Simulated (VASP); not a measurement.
# LiPb (R-3m) in VASP: single point with PBE

Aim: the single point of LiPb with PBE.

All numbers are computed with VASP 6.6.1; they aren't measurements. Logs are shortened: lines on timing, memory, paths and dates and some standing lists are left out, and cuts for length are marked.

## (1) The cell of the first run

Symmetry: R-3m, No. 166, trigonal system. Conventional cell: a = 5.207 Å, b = 5.207 Å, c = 6.082 Å, α = 90.00°, β = 90.00°, γ = 120.00°. Li (site symmetry -3m) is surrounded by 8 Pb at 3.04 to 3.17 Å. Around Pb (site symmetry -3m) lie 8 Li at 3.04 to 3.17 Å.

## (2) Single point, PBE (biaxial strain in the a-b plane, c and atoms relaxed: +3.0 %)

INCAR reads:

```
SYSTEM = LiPb
PREC = Accurate
ENCUT = 520
EDIFF = 1E-6
ISMEAR = 0
SIGMA = 0.1
LREAL = .FALSE.
LASPH = .TRUE.
NELM = 100
ALGO = Fast
ISIF = 2
LWAVE = .FALSE.
LCHARG = .FALSE.
GGA = PE
NBANDS = 34
```

KPOINTS reads:

```
regular mesh
0
G
  9 9 6
  0 0 0
```

POSCAR reads:

```
LiPb
1.0
    5.2069743533      0.0000000000      0.0000000000
   -2.6034871767      4.5093720668      0.0000000000
    0.0000000000      0.0000000000      6.0821289575
Li Pb
3 3
Direct
    0.3333333333      0.6666666667      0.1666666667
    0.0000000000      0.0000000000      0.5000000000
    0.6666666667      0.3333333333      0.8333333333
    0.0000000000      0.0000000000      0.0000000000
    0.6666666667      0.3333333333      0.3333333333
    0.3333333333      0.6666666667      0.6666666667
```

Potentials or basis: VASP PAW PBE potentials, release 64 (Li_sv, Pb_d).

Run with:

```bash
$ cat potpaw_PBE.64/Li_sv/POTCAR potpaw_PBE.64/Pb_d/POTCAR > POTCAR
$ mpirun -np 1 vasp_std > vasp.out
```

OUTCAR:

```text
SYSTEM = LiPb
   PREC = Accurate
   ENCUT = 520
   EDIFF = 1E-6
   ISMEAR = 0
   LREAL = .FALSE.
   LASPH = .TRUE.
   NELM = 100
   ISIF = 2
   GGA = PE

 ion  position               nearest neighbor table
   1  0.333  0.667  0.167-   6 3.04   6 3.04   5 3.17   5 3.17   4 3.17   4 3.17   4 3.17   5 3.17

   2  0.000  0.000  0.500-   4 3.04   4 3.04   6 3.17   5 3.17   5 3.17   6 3.17   5 3.17   6 3.17

   3  0.667  0.333  0.833-   5 3.04   5 3.04   6 3.17   6 3.17   4 3.17   4 3.17   4 3.17   6 3.17

   4  0.000  0.000  0.000-   2 3.04   2 3.04   3 3.17   1 3.17   3 3.17   1 3.17   3 3.17   1 3.17
                             6 3.63   5 3.63   5 3.63   6 3.63   6 3.63   5 3.63
   5  0.667  0.333  0.333-   3 3.04   3 3.04   1 3.17   1 3.17   2 3.17   2 3.17   2 3.17   1 3.17
                             4 3.63   6 3.63   6 3.63   4 3.63   4 3.63   6 3.63
   6  0.333  0.667  0.667-   1 3.04   1 3.04   3 3.17   3 3.17   2 3.17   2 3.17   2 3.17   3 3.17
                             4 3.63   5 3.63   5 3.63   4 3.63   4 3.63   5 3.63

  LATTYP: Found a hexagonal cell.
 ALAT       =     5.2069743533
 C/A-ratio  =     1.1680735385

  Lattice vectors:

 A1 = (   5.2069743533,   0.0000000000,   0.0000000000)
 A2 = (  -2.6034871767,   4.5093720668,   0.0000000000)
 A3 = (   0.0000000000,   0.0000000000,   6.0821289575)

Analysis of symmetry for initial positions (statically):
=====================================================================
 Subroutine PRICEL returns following result:

  LATTYP: Found a trigonal (rhomboedric) cell.
 ALAT       =     3.6259870450
 COS(alpha) =    -0.0310705569

  Lattice vectors:

 A1 = (  -2.6034871772,   1.5031240226,   2.0273763196)
 A2 = (  -0.0000000005,  -3.0062480442,   2.0273763196)
 A3 = (   2.6034871777,   1.5031240217,   2.0273763184)

   3 primitive cells build up your supercell.

 Routine SETGRP: Setting up the symmetry group for a
 hexagonal supercell.

 Subroutine GETGRP returns: Found 12 space group operations
 (whereof 12 operations were pure point group operations)
 out of a pool of 24 trial point group operations.

The static configuration has the point symmetry D_3d.

Analysis of symmetry for dynamics (positions and initial velocities):
=====================================================================
 Subroutine PRICEL returns following result:

  LATTYP: Found a trigonal (rhomboedric) cell.
 ALAT       =     3.6259870450
 COS(alpha) =    -0.0310705569

  Lattice vectors:

 A1 = (  -2.6034871772,   1.5031240226,   2.0273763196)
 A2 = (  -0.0000000005,  -3.0062480442,   2.0273763196)
 A3 = (   2.6034871777,   1.5031240217,   2.0273763184)

   3 primitive cells build up your supercell.

 Routine SETGRP: Setting up the symmetry group for a
 hexagonal supercell.

 Subroutine GETGRP returns: Found 12 space group operations
 (whereof 12 operations were pure point group operations)
 out of a pool of 24 trial point group operations.

The dynamic configuration has the point symmetry D_3d.

 Subroutine INISYM returns: Found 12 space group operations
 (whereof 12 operations are pure point group operations),
 and found     3 'primitive' translations

----------------------------------------------------------------------------------------

                                     Primitive cell

  volume of cell :      47.6032

  direct lattice vectors                    reciprocal lattice vectors
    -2.603487177  1.503124023  2.027376320    -0.192050110  0.110880183  0.164416113
    -0.000000000 -3.006248044  2.027376320     0.000000000 -0.221760366  0.164416113
     2.603487178  1.503124022  2.027376318     0.192050111  0.110880183  0.164416113

  length of vectors
     3.625987045  3.625987044  3.625987044     0.276062163  0.276062163  0.276062163

  position of ions in fractional coordinates (direct lattice)
     0.500000000  0.500000000  0.500000000
     0.000000000  0.000000000  0.000000000

  ion indices of the primitive-cell ions
   primitive index   ion index
                 1           1
                 2           4

----------------------------------------------------------------------------------------

 KPOINTS: regular mesh

Automatic generation of k-mesh.
 Grid dimensions read from file:
 generate k-points for:    9    9    6

 Generating k-lattice:

  Cartesian coordinates                     Fractional coordinates (reciprocal lattice)
     0.021338901  0.012320020  0.000000000     0.111111111 -0.000000000  0.000000000
     0.000000000  0.024640041  0.000000000     0.000000000  0.111111111  0.000000000
     0.000000000  0.000000000  0.027402685     0.000000000  0.000000000  0.166666667

  Length of vectors
     0.024640041  0.024640041  0.027402685

  Shift w.r.t. Gamma in fractional coordinates (k-lattice)
     0.000000000  0.000000000  0.000000000

 Subroutine IBZKPT returns following result:
 ===========================================

 Found     62 irreducible k-points:

 Following reciprocal coordinates:
            Coordinates               Weight
  0.000000  0.000000  0.000000      1.000000
  0.111111 -0.000000  0.000000      6.000000
  0.222222  0.000000  0.000000      6.000000
  0.333333  0.000000  0.000000      6.000000
  0.444444  0.000000  0.000000      6.000000
  0.111111  0.111111  0.000000      6.000000
[... 16 lines left out ...]
  0.222222  0.111111  0.166667     12.000000
 -0.111111  0.333333  0.166667     12.000000
 [... further k-points ...]
   k-points           NKPTS =     62   k-points in BZ     NKDIM =     62   number of bands    NBANDS=     34
   number of dos      NEDOS =    301   number of ions     NIONS =      6
   total plane-waves  NPLWV =  76800
   dimension x,y,z NGX =    40 NGY =   40 NGZ =   48
   dimension x,y,z NGXF=    80 NGYF=   80 NGZF=   96
   ions per type =               3   3
   NGX,Y,Z   is equivalent  to a cutoff of  12.77, 12.77, 13.12 a.u.
   NGXF,Y,Z  is equivalent  to a cutoff of  25.54, 25.54, 26.24 a.u.
 SYSTEM =  LiPb
   PREC   = accura    normal or accurate (medium, high low for compatibility)
   ISTART =      0    job   : 0-new  1-cont  2-samecut
   ICHARG =      2    charge: 1-file 2-atom 10-const
   ISPIN  =      1    spin polarized calculation?
   LNONCOLLINEAR =      F non collinear calculations
   LSORBIT =      F    spin-orbit coupling
   LASPH  =      T    aspherical Exc in radial PAW
   ENCUT  =  520.0 eV  38.22 Ry    6.18 a.u.   9.68  9.68 11.31*2*pi/ulx,y,z
   NELM   =    100;   NELMIN=  2; NELMDL= -5     # of ELM steps
   EDIFF  = 0.1E-05   stopping-criterion for ELM
   LREAL  =      F    real-space projection
   EDIFFG = 0.1E-04   stopping-criterion for IOM
   NSW    =      0    number of steps for IOM
   IBRION =     -1    ionic relax: 0-MD 1-quasi-New 2-CG
   NFREE  =      0    steps in history (QN), initial steepest desc. (CG)
   ISIF   =      2    stress and relaxation
   ISYM   =      2    0-nonsym 1-usesym 2-fastsym
   POTIM  = 0.5000    time-step for ionic-motion
   TEBEG  =    0.0;   TEEND  =   0.0 temperature during run
   PSTRESS=    0.0 pullay stress
   NELECT =      51.0000    total number of electrons
   NUPDOWN=      -1.0000    fix difference up-down
   EMIN   =  10.00;   EMAX   =-10.00  energy-range for DOS
   EFERMI =   0.00;   METHOD = LEGACY
   ISMEAR =     0;   SIGMA  =   0.10  broadening in eV -4-tet -1-fermi 0-gaus
   EFERMI_NEDOS =   21; number of points for ismear=-14 and -15
   IALGO  =     68    algorithm
   IMIX   =      4    mixing-type and parameters
     AMIX     =   0.40;   BMIX     =  1.00
     AMIX_MAG =   1.60;   BMIX_MAG =  1.00
  volume/ion in A,a.u.               =      23.80       160.62
  Fermi-wavevector in a.u.,A,eV,Ry     =   1.161482  2.194883 18.354812  1.349041
  Thomas-Fermi vector in A             =   2.298054
   LORBIT       =      0    0 simple, 1 ext, 2 COOP (PROOUT), +10 PAW based schemes
   GGA     = PE    functional components
   LHFCALC =     F    Hartree Fock is set to
   AEXX    =    0.0000 exact exchange contribution
   IVDW    =     0    specifies the selected vdW correction
   LEPSILON=     F    determine dielectric tensor
   LRPA    =     F    only Hartree local field effects (RPA)
 non-spin polarized calculation
 RMM-DIIS sequential band-by-band and
 Gauss-broadening in eV      SIGMA  =   0.10
  energy-cutoff  :      520.00
  volume of cell :      142.81
 maximum number of plane-waves:      3880
 NGX is ok and might be reduce to    40
   NGX = 19   NGY = 19   NGZ = 23

 number of electron      51.0000018 magnetization

 Free energy of the ion-electron system (eV)
  ---------------------------------------------------
  ext. energy  EPLUGINS =         0.00000000
  ---------------------------------------------------
  free energy    TOTEN  =       -18.03731912 eV

  energy without entropy =      -18.02653514  energy(sigma->0) =      -18.03192713

 E-fermi :   4.8946     XC(G=0):  -9.1728

 val. band max:        4.8927659697   @ k =   0.4444   0.0000   0.1667
 cond. band min:       4.9108492026   @ k =   0.0000   0.1111   0.1667
 fundamental gap:      0.0180832328
 Fermi energy:         4.8945679473

 k-point     1 :       0.0000    0.0000    0.0000
  band No.  band energies     occupation
      1     -41.8315      2.00000
      2     -41.8297      2.00000
      3     -41.8297      2.00000
      4     -11.8946      2.00000
      5     -11.8946      2.00000
      6     -11.7995      2.00000
[... 26 lines left out ...]
     33       9.3837      0.00000
     34       9.3856      0.00000

 k-point     2 :       0.1111   -0.0000    0.0000
  band No.  band energies     occupation
      1     -41.8314      2.00000
      2     -41.8297      2.00000
      3     -41.8297      2.00000
      4     -11.8904      2.00000
      5     -11.8837      2.00000
      6     -11.8142      2.00000
[... 26 lines left out ...]
     33       9.7187      0.00000
     34      10.3480      0.00000

 k-point     3 :       0.2222    0.0000    0.0000
  band No.  band energies     occupation
      1     -41.8312      2.00000
      2     -41.8299      2.00000
      3     -41.8298      2.00000
      4     -11.8781      2.00000
      5     -11.8530      2.00000
      6     -11.8272      2.00000
[... 26 lines left out ...]
     33       9.7415      0.00000
     34      11.1838      0.00000

 k-point     4 :       0.3333    0.0000    0.0000
  band No.  band energies     occupation
      1     -41.8310      2.00000
      2     -41.8301      2.00000
      3     -41.8299      2.00000
      4     -11.8586      2.00000
      5     -11.8365      2.00000
      6     -11.8080      2.00000
[... 26 lines left out ...]
     33      10.1019      0.00000
     34      11.6061      0.00000

 k-point     5 :       0.4444    0.0000    0.0000
  band No.  band energies     occupation
      1     -41.8307      2.00000
      2     -41.8303      2.00000
      3     -41.8299      2.00000
      4     -11.8414      2.00000
      5     -11.8333      2.00000
      6     -11.8037      2.00000
[... 621 lines left out ...]
 k-point    22 :       0.1111    0.1111    0.1667
  band No.  band energies     occupation
      1     -41.8312      2.00000
      2     -41.8301      2.00000
      3     -41.8296      2.00000
      4     -11.8837      2.00000
      5     -11.8471      2.00000
      6     -11.8289      2.00000
[... 26 lines left out ...]
     33       9.3991      0.00000
     34      10.4054      0.00000

 k-point    23 :       0.2222    0.1111    0.1667
  band No.  band energies     occupation
      1     -41.8310      2.00000
      2     -41.8301      2.00000
      3     -41.8297      2.00000
      4     -11.8786      2.00000
      5     -11.8196      2.00000
      6     -11.8146      2.00000
[... 26 lines left out ...]
     33       9.9426      0.00000
     34      10.6649      0.00000

 k-point    24 :      -0.1111    0.3333    0.1667
  band No.  band energies     occupation
      1     -41.8310      2.00000
      2     -41.8302      2.00000
      3     -41.8297      2.00000
      4     -11.8591      2.00000
      5     -11.8345      2.00000
      6     -11.8173      2.00000
[... 26 lines left out ...]
     33      10.5154      0.00000
     34      11.2614      0.00000

 [... further k-points ...]

------------------------ aborting loop because EDIFF is reached ----------------------------------------

  FORCE on cell =-STRESS in cart. coord.  units (eV):
  Direction    XX          YY          ZZ          XY          YZ          ZX
  --------------------------------------------------------------------------------------
  -------------------------------------------------------------------------------------
  Total       -1.6114557     -1.6114557     -0.2891799      0.0000000      0.0000000      0.0000000
  in kB      -18.0788928    -18.0788928     -3.2443036      0.0000000      0.0000000      0.0000000
  external PRESSURE =     -13.1340297 kB  Pullay stress =       0.0000000 kB

 VOLUME and BASIS-vectors are now :
 -----------------------------------------------------------------------------
  energy-cutoff  :      520.00
  volume of cell :      142.81
      direct lattice vectors                 reciprocal lattice vectors
     5.206974353  0.000000000  0.000000000     0.192050111  0.110880183  0.000000000
    -2.603487177  4.509372067  0.000000000     0.000000000  0.221760366  0.000000000
     0.000000000  0.000000000  6.082128958     0.000000000  0.000000000  0.164416113

 POSITION                                       TOTAL-FORCE (eV/Angst)
 -----------------------------------------------------------------------------------
     -0.00000      3.00625      1.01369         0.000000     -0.000000     -0.000000
      0.00000      0.00000      3.04106        -0.000000      0.000000      0.000000
      2.60349      1.50312      5.06844         0.000000      0.000000      0.000000
      0.00000      0.00000      0.00000        -0.000000      0.000000      0.000000
      2.60349      1.50312      2.02738         0.000000      0.000000      0.000000
     -0.00000      3.00625      4.05475         0.000000     -0.000000     -0.000000
 -----------------------------------------------------------------------------------
    total drift:                                0.000000     -0.000000     -0.000000

  FREE ENERGIE OF THE ION-ELECTRON SYSTEM (eV)
  ---------------------------------------------------
  free  energy   TOTEN  =       -18.0373191156 eV

  energy  without entropy=      -18.0265351435  energy(sigma->0) =      -18.03192713
```

It took 7 min on 1 thread of Intel Xeon Platinum 8488C (Sapphire Rapids), shared host; peak memory 0.41 GiB.

Results:

```
Free energy            : -18.0373 eV
Band gap on the k mesh : none (metal or under the smearing width)
```

Levels at points of the mesh, in eV from the Fermi level:
```tsv
k point	band 23	band 24	band 25	band 26	band 27	band 28	band 29	band 30
(0.00, 0.00, 0.00)	-0.91	-0.64	-0.64	-0.64	-0.64	2.00	2.34	2.34
(0.00, 0.00, 0.50)	-0.58	-0.26	0.31	0.31	0.55	0.55	0.55	0.55
```

Caveat: the cutoff is under 1.25 times the usual one of these potentials, so pressure, stress and relaxed cells hold a basis-set (Pulay) error.
